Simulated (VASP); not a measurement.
# KCrF3 (P4/mmm) in VASP: single point with PBEsol

Aim: the single point of KCrF3 with PBEsol.

Program: VASP 6.6.1. These are calculated values, not measurements. Logs are shortened: lines on timing, memory, paths and dates and some standing lists are left out, and cuts for length are marked.

## Step 1: The cell of the first run

The structure is tetragonal, space group P4/mmm (No. 123). Conventional cell: a = 4.094 Å, b = 4.094 Å, c = 4.601 Å, α = 90.00°, β = 90.00°, γ = 90.00°. Within 3.8 Å of K (site symmetry 4/mmm) lie 12 F at 2.89 to 3.08 Å and 8 Cr at 3.70 Å. Within 2.7 Å of Cr (site symmetry 4/mmm) lie 6 F at 2.05 to 2.30 Å. F (site symmetry 4/mmm) has 2 Cr at 2.30 Å and 4 K at 2.89 Å and 8 F at 3.08 Å within 3.1 Å. F (site symmetry mmm) has 2 Cr at 2.05 Å within 2.7 Å.

## Step 2: Single point, PBEsol, collinear spin, ferromagnetic start

INCAR

```
ALGO = Normal ; EDIFF = 1E-6
ENCUT = 520 ; GGA = PS
ISIF = 2 ; ISMEAR = -1
ISPIN = 2 ; LASPH = True
LCHARG = False ; LMAXMIX = 4
LORBIT = 11 ; LREAL = False
LWAVE = False ; MAGMOM = 0 2.1 0 0 0
NBANDS = 33 ; NELM = 150
PREC = Accurate ; SIGMA = 0.1
```

KPOINTS

```
k-points
0
Gamma
  6 6 5
```

POSCAR

```
KCrF3
1.0
    4.0936100000      0.0000000000      0.0000000000
    0.0000000000      4.0936100000      0.0000000000
    0.0000000000      0.0000000000      4.6006370000
K Cr F
1 1 3
Direct
    0.5000000000      0.5000000000      0.5000000000
    0.0000000000      0.0000000000      0.0000000000
    0.0000000000      0.0000000000      0.5000000000
    0.0000000000      0.5000000000      0.0000000000
    0.5000000000      0.0000000000      0.0000000000
```

Potentials or basis: VASP PAW PBE potentials, release 64 (K_sv, Cr_pv, F).

Started as:

```console
$ cat potpaw_PBE.64/K_sv/POTCAR potpaw_PBE.64/Cr_pv/POTCAR potpaw_PBE.64/F/POTCAR > POTCAR
$ mpirun -np 1 vasp_std > vasp.out
```

OUTCAR:

```text
EDIFF = 1E-6
   ENCUT = 520
   GGA = PS
   ISIF = 2
   ISMEAR = -1
   ISPIN = 2
   LASPH = True
   LORBIT = 11
   LREAL = False
   NELM = 150
   PREC = Accurate

 ion  position               nearest neighbor table
   1  0.500  0.500  0.500-
   2  0.000  0.000  0.000-   4 2.05   5 2.05   4 2.05   5 2.05   3 2.30   3 2.30
   3  0.000  0.000  0.500-   2 2.30   2 2.30
   4  0.000  0.500  0.000-   2 2.05   2 2.05
   5  0.500  0.000  0.000-   2 2.05   2 2.05

  LATTYP: Found a simple tetragonal cell.
 ALAT       =     4.0936100000
 C/A-ratio  =     1.1238581594

  Lattice vectors:

 A1 = (   4.0936100000,   0.0000000000,   0.0000000000)
 A2 = (   0.0000000000,   4.0936100000,   0.0000000000)
 A3 = (   0.0000000000,   0.0000000000,   4.6006370000)

Analysis of symmetry for initial positions (statically):
=====================================================================
 Subroutine PRICEL returns:
 Original cell was already a primitive cell.

 Routine SETGRP: Setting up the symmetry group for a
 simple tetragonal supercell.

 Subroutine GETGRP returns: Found 16 space group operations
 (whereof 16 operations were pure point group operations)
 out of a pool of 16 trial point group operations.

The static configuration has the point symmetry D_4h.

Analysis of symmetry for dynamics (positions and initial velocities):
=====================================================================
 Subroutine PRICEL returns:
 Original cell was already a primitive cell.

 Routine SETGRP: Setting up the symmetry group for a
 simple tetragonal supercell.

 Subroutine GETGRP returns: Found 16 space group operations
 (whereof 16 operations were pure point group operations)
 out of a pool of 16 trial point group operations.

The dynamic configuration has the point symmetry D_4h.

Analysis of structural, dynamic, and magnetic symmetry:
=====================================================================
 Subroutine PRICEL returns:
 Original cell was already a primitive cell.

 Routine SETGRP: Setting up the symmetry group for a
 simple tetragonal supercell.

 Subroutine GETGRP returns: Found 16 space group operations
 (whereof 16 operations were pure point group operations)
 out of a pool of 16 trial point group operations.

The overall configuration has the point symmetry D_4h.

 Subroutine INISYM returns: Found 16 space group operations
 (whereof 16 operations are pure point group operations),
 and found     1 'primitive' translations

----------------------------------------------------------------------------------------

                                     Primitive cell

  volume of cell :      77.0958

  direct lattice vectors                    reciprocal lattice vectors
     4.093610000  0.000000000  0.000000000     0.244283163  0.000000000  0.000000000
     0.000000000  4.093610000  0.000000000     0.000000000  0.244283163  0.000000000
     0.000000000  0.000000000  4.600637000     0.000000000  0.000000000  0.217361205

  length of vectors
     4.093610000  4.093610000  4.600637000     0.244283163  0.244283163  0.217361205

  position of ions in fractional coordinates (direct lattice)
     0.500000000  0.500000000  0.500000000
     0.000000000  0.000000000  0.000000000
     0.000000000  0.000000000  0.500000000
     0.000000000  0.500000000  0.000000000
     0.500000000  0.000000000  0.000000000

  ion indices of the primitive-cell ions
   primitive index   ion index
                 1           1
                 2           2
                 3           3
                 4           4
                 5           5

----------------------------------------------------------------------------------------

 KPOINTS: k-points

Automatic generation of k-mesh.
 Grid dimensions read from file:
 generate k-points for:    6    6    5

 Generating k-lattice:

  Cartesian coordinates                     Fractional coordinates (reciprocal lattice)
     0.040713861  0.000000000  0.000000000     0.166666667  0.000000000  0.000000000
     0.000000000  0.040713861  0.000000000     0.000000000  0.166666667  0.000000000
     0.000000000  0.000000000  0.043472241     0.000000000  0.000000000  0.200000000

  Length of vectors
     0.040713861  0.040713861  0.043472241

  Shift w.r.t. Gamma in fractional coordinates (k-lattice)
     0.000000000  0.000000000  0.000000000

 Subroutine IBZKPT returns following result:
 ===========================================

 Found     30 irreducible k-points:

 Following reciprocal coordinates:
            Coordinates               Weight
  0.000000  0.000000  0.000000      1.000000
  0.166667  0.000000  0.000000      4.000000
  0.333333  0.000000  0.000000      4.000000
  0.500000  0.000000  0.000000      2.000000
  0.166667  0.166667  0.000000      4.000000
  0.333333  0.166667  0.000000      8.000000
[... 16 lines left out ...]
  0.333333  0.000000  0.400000      8.000000
  0.500000  0.000000  0.400000      4.000000
 [... further k-points ...]
   k-points           NKPTS =     30   k-points in BZ     NKDIM =     30   number of bands    NBANDS=     33
   number of dos      NEDOS =    301   number of ions     NIONS =      5
   total plane-waves  NPLWV =  32400
   dimension x,y,z NGX =    30 NGY =   30 NGZ =   36
   dimension x,y,z NGXF=    60 NGYF=   60 NGZF=   72
   ions per type =               1   1   3
   NGX,Y,Z   is equivalent  to a cutoff of  12.18, 12.18, 13.01 a.u.
   NGXF,Y,Z  is equivalent  to a cutoff of  24.37, 24.37, 26.02 a.u.
 SYSTEM =  unknown system
   PREC   = accura    normal or accurate (medium, high low for compatibility)
   ISTART =      0    job   : 0-new  1-cont  2-samecut
   ICHARG =      2    charge: 1-file 2-atom 10-const
   ISPIN  =      2    spin polarized calculation?
   LNONCOLLINEAR =      F non collinear calculations
   LSORBIT =      F    spin-orbit coupling
   LASPH  =      T    aspherical Exc in radial PAW
   ENCUT  =  520.0 eV  38.22 Ry    6.18 a.u.   7.61  7.61  8.55*2*pi/ulx,y,z
   NELM   =    150;   NELMIN=  2; NELMDL= -5     # of ELM steps
   EDIFF  = 0.1E-05   stopping-criterion for ELM
   LREAL  =      F    real-space projection
   EDIFFG = 0.1E-04   stopping-criterion for IOM
   NSW    =      0    number of steps for IOM
   IBRION =     -1    ionic relax: 0-MD 1-quasi-New 2-CG
   NFREE  =      0    steps in history (QN), initial steepest desc. (CG)
   ISIF   =      2    stress and relaxation
   ISYM   =      2    0-nonsym 1-usesym 2-fastsym
   POTIM  = 0.5000    time-step for ionic-motion
   TEBEG  =    0.0;   TEEND  =   0.0 temperature during run
   PSTRESS=    0.0 pullay stress
   NELECT =      42.0000    total number of electrons
   NUPDOWN=      -1.0000    fix difference up-down
   EMIN   =  10.00;   EMAX   =-10.00  energy-range for DOS
   EFERMI =   0.00;   METHOD = LEGACY
   ISMEAR =    -1;   SIGMA  =   0.10  broadening in eV -4-tet -1-fermi 0-gaus
   EFERMI_NEDOS =   21; number of points for ismear=-14 and -15
   IALGO  =     38    algorithm
   IMIX   =      4    mixing-type and parameters
     AMIX     =   0.40;   BMIX     =  1.00
     AMIX_MAG =   1.60;   BMIX_MAG =  1.00
  volume/ion in A,a.u.               =      15.42       104.05
  Fermi-wavevector in a.u.,A,eV,Ry     =   1.337050  2.526658 24.323170  1.787703
  Thomas-Fermi vector in A             =   2.465629
   LORBIT       =     11    0 simple, 1 ext, 2 COOP (PROOUT), +10 PAW based schemes
   GGA     = PS    functional components
   LHFCALC =     F    Hartree Fock is set to
   AEXX    =    0.0000 exact exchange contribution
   IVDW    =     0    specifies the selected vdW correction
   LEPSILON=     F    determine dielectric tensor
   LRPA    =     F    only Hartree local field effects (RPA)
 spin polarized calculation
  energy-cutoff  :      520.00
  volume of cell :       77.10
 maximum number of plane-waves:      2106
   NGX = 15   NGY = 15   NGZ = 17

 number of electron      42.0000000 magnetization       4.0000106

 Free energy of the ion-electron system (eV)
  ---------------------------------------------------
  ext. energy  EPLUGINS =         0.00000000
  ---------------------------------------------------
  free energy    TOTEN  =       -29.31224846 eV

  energy without entropy =      -29.27747483  energy(sigma->0) =      -29.29486164

 E-fermi :   3.2273     XC(G=0):  -9.4331

 val. band max:        3.2271604446   @ k =   0.3333   0.0000   0.0000
 cond. band min:       3.2487208695   @ k =   0.3333   0.1667   0.4000
 fundamental gap:      0.0215604249
 Fermi energy:         3.2272908136

 spin component 1

 k-point     1 :       0.0000    0.0000    0.0000
  band No.  band energies     occupation
      1     -41.3056      1.00000
      2     -41.3056      1.00000
      3     -41.1184      1.00000
      4     -27.7452      1.00000
      5     -21.9278      1.00000
      6     -21.5893      1.00000
[... 853 lines left out ...]
     32      10.7489      0.00000
     33      11.9384      0.00000

 [... further k-points ...]

 spin component 2

 k-point     1 :       0.0000    0.0000    0.0000
  band No.  band energies     occupation
      1     -37.6322      1.00000
      2     -37.6322      1.00000
      3     -37.2018      1.00000
      4     -27.7432      1.00000
      5     -21.8567      1.00000
      6     -21.5318      1.00000
[... 853 lines left out ...]
     32      11.9606      0.00000
     33      13.3002      0.00000

 [... further k-points ...]

------------------------ aborting loop because EDIFF is reached ----------------------------------------

  FORCE on cell =-STRESS in cart. coord.  units (eV):
  Direction    XX          YY          ZZ          XY          YZ          ZX
  --------------------------------------------------------------------------------------
  -------------------------------------------------------------------------------------
  Total       -1.8268448     -1.8268448     -3.3227787      0.0000000      0.0000000      0.0000000
  in kB      -37.9648198    -37.9648198    -69.0527705      0.0000000      0.0000000      0.0000000
  external PRESSURE =     -48.3274700 kB  Pullay stress =       0.0000000 kB

 VOLUME and BASIS-vectors are now :
 -----------------------------------------------------------------------------
  energy-cutoff  :      520.00
  volume of cell :       77.10
      direct lattice vectors                 reciprocal lattice vectors
     4.093610000  0.000000000  0.000000000     0.244283163  0.000000000  0.000000000
     0.000000000  4.093610000  0.000000000     0.000000000  0.244283163  0.000000000
     0.000000000  0.000000000  4.600637000     0.000000000  0.000000000  0.217361205

 POSITION                                       TOTAL-FORCE (eV/Angst)
 -----------------------------------------------------------------------------------
      2.04680      2.04680      2.30032         0.000000      0.000000      0.000000
      0.00000      0.00000      0.00000         0.000000      0.000000      0.000000
      0.00000      0.00000      2.30032         0.000000      0.000000      0.000000
      0.00000      2.04680      0.00000         0.000000      0.000000      0.000000
      2.04680      0.00000      0.00000         0.000000      0.000000      0.000000
 -----------------------------------------------------------------------------------
    total drift:                                0.000000     -0.000000      0.000000

  FREE ENERGIE OF THE ION-ELECTRON SYSTEM (eV)
  ---------------------------------------------------
  free  energy   TOTEN  =       -29.3122484572 eV

  energy  without entropy=      -29.2774748263  energy(sigma->0) =      -29.29486164

 total charge

# of ion       s       p       d       tot
------------------------------------------
    1        1.950   5.567   0.018   7.535
    2        0.167   6.157   4.121  10.444
    3        1.732   4.313   0.000   6.045
    4        1.730   4.349   0.000   6.079
    5        1.730   4.349   0.000   6.079
--------------------------------------------------
tot          7.310  24.734   4.138  36.182

 magnetization (x)

# of ion       s       p       d       tot
------------------------------------------
    1        0.000   0.001   0.001   0.002
    2        0.028   0.020   3.647   3.696
    3        0.006   0.005   0.000   0.011
    4        0.003   0.012   0.000   0.015
    5        0.003   0.012   0.000   0.015
--------------------------------------------------
tot          0.040   0.051   3.648   3.739
```

Wall time 5.9 min (1 thread of Intel Xeon 8481C, shared host); peak memory 0.27 GiB.

What came out:

```yaml
Free_energy: -29.3122 eV
Pressure: -4.8 GPa
Band_gap_on_the_k_mesh: zero (filled and empty bands overlap)
Net_moment: 4.00 μB per cell
Site_moments: K +0.00; Cr +3.70; F +0.01 μB
Valence_electrons_inside_the_program's_atomic_spheres: K 7.54; Cr 10.44; F 6.04, 6.08 (each value once)
```

Stress tensor (GPa, compression positive):
```
-3.80  0.00  0.00
 0.00 -3.80  0.00
 0.00  0.00 -6.91
```

Levels at points of the mesh, in eV from the Fermi level:
Spin up:
```tsv
k point	band 20	band 21	band 22	band 23	band 24	band 25	band 26	band 27
(0.00, 0.00, 0.00)	-1.88	-1.74	-1.74	-1.02	-0.64	0.89	4.50	4.85
(0.50, 0.00, 0.00)	-1.70	-1.22	-1.06	-0.92	0.16	3.82	4.24	5.63
(0.50, 0.50, 0.00)	-1.05	-1.05	-0.81	-0.74	1.60	5.13	5.63	5.80
```
Spin down:
| k point | band 15 | band 16 | band 17 | band 18 | band 19 | band 20 | band 21 | band 22 | band 23 | band 24 |
| --- | --- | --- | --- | --- | --- | --- | --- | --- | --- | --- |
| (0.00, 0.00, 0.00) | -5.83 | -5.83 | -5.42 | -5.23 | -5.23 | 1.14 | 1.68 | 1.75 | 1.75 | 2.17 |
| (0.50, 0.00, 0.00) | -6.34 | -6.27 | -5.59 | -5.55 | -5.36 | 1.87 | 2.21 | 2.30 | 2.42 | 2.65 |
| (0.50, 0.50, 0.00) | -6.42 | -6.00 | -5.42 | -5.42 | -5.34 | 2.30 | 2.41 | 2.41 | 2.73 | 4.10 |

Caveat: the cell stands under tension; the PAW data sets were made with another functional, which shifts forces and pressure a little; a cell with one magnetic atom can't hold antiferromagnetic order, which such compounds often take; semilocal functionals often make such compounds metallic where correlation or magnetic order opens a gap, which also shifts bond lengths. With open d or f shells a metallic result of PBEsol can be an artefact of self-interaction; +U or a hybrid may open a gap.

The gap in the log of VASP goes by the Fermi energy; the results here count the filled bands.